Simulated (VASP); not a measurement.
# AlNi₃: convergence, band structure

AlNi₃, Pm-3m (no. 221), 4 atoms in the cell. RSCAN; PAW potentials Ni, Al (PBE set). VASP 6.6.1.

Wanted: band energies at the path's corners within 0.006 eV.

What the run is for: bands; Accuracy asked: tight; Route: KPOINTS_OPT.

Band energies at the path's corners: counted from the Fermi level of the mesh, whose own shifts they hold.

POSCAR:
```
AlNi3
1.0
    3.5230547267      0.0000000000      0.0000000000
    0.0000000000      3.5230547267      0.0000000000
    0.0000000000      0.0000000000      3.5230547267
Ni Al
3 1
Direct
    0.5000000000      0.5000000000      0.0000000000
    0.5000000000      0.0000000000      0.5000000000
    0.0000000000      0.5000000000      0.5000000000
    0.0000000000      0.0000000000      0.0000000000
```

The series start from Plane-wave cutoff (eV): 310; Smearing width (eV): 0.1; k-point mesh: 9 × 9 × 9; Precision mode (PREC): Accurate; Bands in all (NBANDS): 37; Aspherical gradient terms in the spheres (LASPH): yes. Each series keeps the choices made before it, and each single choice may use up half of a tolerance.

## Plane-wave cutoff (eV)

| Plane-wave cutoff (eV) | Band energies at the path's corners, largest deviation (eV) | Time (s) |
|---|---|---|
| 220 | 0.2550 | 42 |
| 270 | 0.0129 | 59 |
| 310 | 0.0181 | 54 |
| 350 | 0.0085 | 71 |
| 430 | 0.0069 | 84 |
| 540 (reference) | 0.0000 | 205 |

Chosen: 540; the next looser run is off by more than half of the tolerance, so convergence isn't shown beyond this value.

## Smearing width (eV)

| Smearing width (eV) | Band energies at the path's corners, largest deviation (eV) | Time (s) |
|---|---|---|
| 0.4 | 0.0729 | 179 |
| 0.3 | 0.0531 | 167 |
| 0.2 | 0.0379 | 163 |
| 0.15 | 0.0257 | 166 |
| 0.1 | 0.0098 | 205 |
| 0.05 (reference) | 0.0000 | 156 |

Chosen: 0.05; the next looser run is off by more than half of the tolerance, so convergence isn't shown beyond this value.

These runs use the 9 × 9 × 9 mesh.

## k-point mesh

| k-point mesh | Band energies at the path's corners, largest deviation (eV) | Time (s) |
|---|---|---|
| 3 × 3 × 3 | 0.2094 | 135 |
| 4 × 4 × 4 | 0.0688 | 96 |
| 6 × 6 × 6 | 0.0613 | 97 |
| 7 × 7 × 7 | 0.0230 | 100 |
| 9 × 9 × 9 | 0.0330 | 156 |
| 10 × 10 × 10 | 0.0225 | 164 |
| 12 × 12 × 12 (reference) | 0.0000 | 233 |

Chosen: 12 × 12 × 12; the next looser run is off by more than half of the tolerance, so convergence isn't shown beyond this value.

## Precision mode (PREC)

| Precision mode (PREC) | Band energies at the path's corners, largest deviation (eV) | Time (s) |
|---|---|---|
| SingleN | 0.0346 | 109 |
| Normal | 0.0129 | 115 |
| Accurate (reference) | 0.0000 | 233 |

Chosen: Accurate; the one before it in the list is off by more than half of the tolerance.

## Bands in all (NBANDS)

| Bands in all (NBANDS) | Band energies at the path's corners, largest deviation (eV) | Time (s) |
|---|---|---|
| 25 | 0.0001 | 165 |
| 26 | 0.0001 | 166 |
| 27 | 0.0001 | 166 |
| 29 | 0.0001 | 178 |
| 37 | 0.0001 | 233 |
| 47 (reference) | 0.0000 | 308 |

Chosen: 25, the loosest value from which every tighter one stays within half of the tolerance.

## Aspherical gradient terms in the spheres (LASPH)

| Aspherical gradient terms in the spheres (LASPH) | Band energies at the path's corners, largest deviation (eV) | Time (s) |
|---|---|---|
| yes | 0.0000 | 165 |
| no | 0.3507 | 148 |

Chosen: yes; no other choice that stays within half of the tolerance saves 30 % of the time.

## All choices together

| Input | Band energies at the path's corners, largest deviation (eV) | Time (s) |
|---|---|---|
| the program's defaults (naive) | 0.5095 | 7.7 |
| chosen settings | 0.0001 | 165 |
| reference settings throughout | 0.0000 | 308 |

The chosen settings stay within the tolerance of the reference run, but the reference itself isn't shown to be converged in: Plane-wave cutoff (eV), Smearing width (eV), k-point mesh.

## The input

INCAR:
```
ALGO = Normal
EDIFF = 1E-6
ENCUT = 540
GGA_COMPAT = F
ISMEAR = 1
ISPIN = 2
KPAR = 4
LASPH = T
LCHARG = F
LMAXMIX = 4
LMIXTAU = T
LORBIT = 11
LREAL = F
LWAVE = F
MAGMOM = 1 1 1 0
METAGGA = RSCAN
NBANDS = 25
NELM = 200
PREC = Accurate
SIGMA = 0.05
```

KPOINTS:
```
Automatic mesh
0
Gamma
  12 12 12
  0 0 0
```

KPOINTS_OPT:
```
path GXMGRX,MR
12
line-mode
reciprocal
 0.0000000000  0.0000000000  0.0000000000  G
 0.0000000000  0.5000000000  0.0000000000  X

 0.0000000000  0.5000000000  0.0000000000  X
 0.5000000000  0.5000000000  0.0000000000  M

 0.5000000000  0.5000000000  0.0000000000  M
 0.0000000000  0.0000000000  0.0000000000  G

 0.0000000000  0.0000000000  0.0000000000  G
 0.5000000000  0.5000000000  0.5000000000  R

 0.5000000000  0.5000000000  0.5000000000  R
 0.0000000000  0.5000000000  0.0000000000  X

 0.5000000000  0.5000000000  0.0000000000  M
 0.5000000000  0.5000000000  0.5000000000  R
```

Commands:
```
cat potpaw_PBE.64/Ni/POTCAR potpaw_PBE.64/Al/POTCAR > POTCAR
mpirun -np 4 vasp_std > vasp.out
```

Limits: The moments start parallel; another order may lie lower.

The chosen input took VASP 6.6.1 165 s on 4 cores (Intel Xeon Platinum 8488C (Sapphire Rapids)), a shared host.

## An input that fails: fixed density asked without a density file (and a path of k points in place of the mesh)

VASP's message: ERROR: charge density could not be read from file CHGCAR for ICHARG>10.

Changes against the starting input:
```
- NELM = 200
+ NELM = 71
+ ICHARG = 11
```
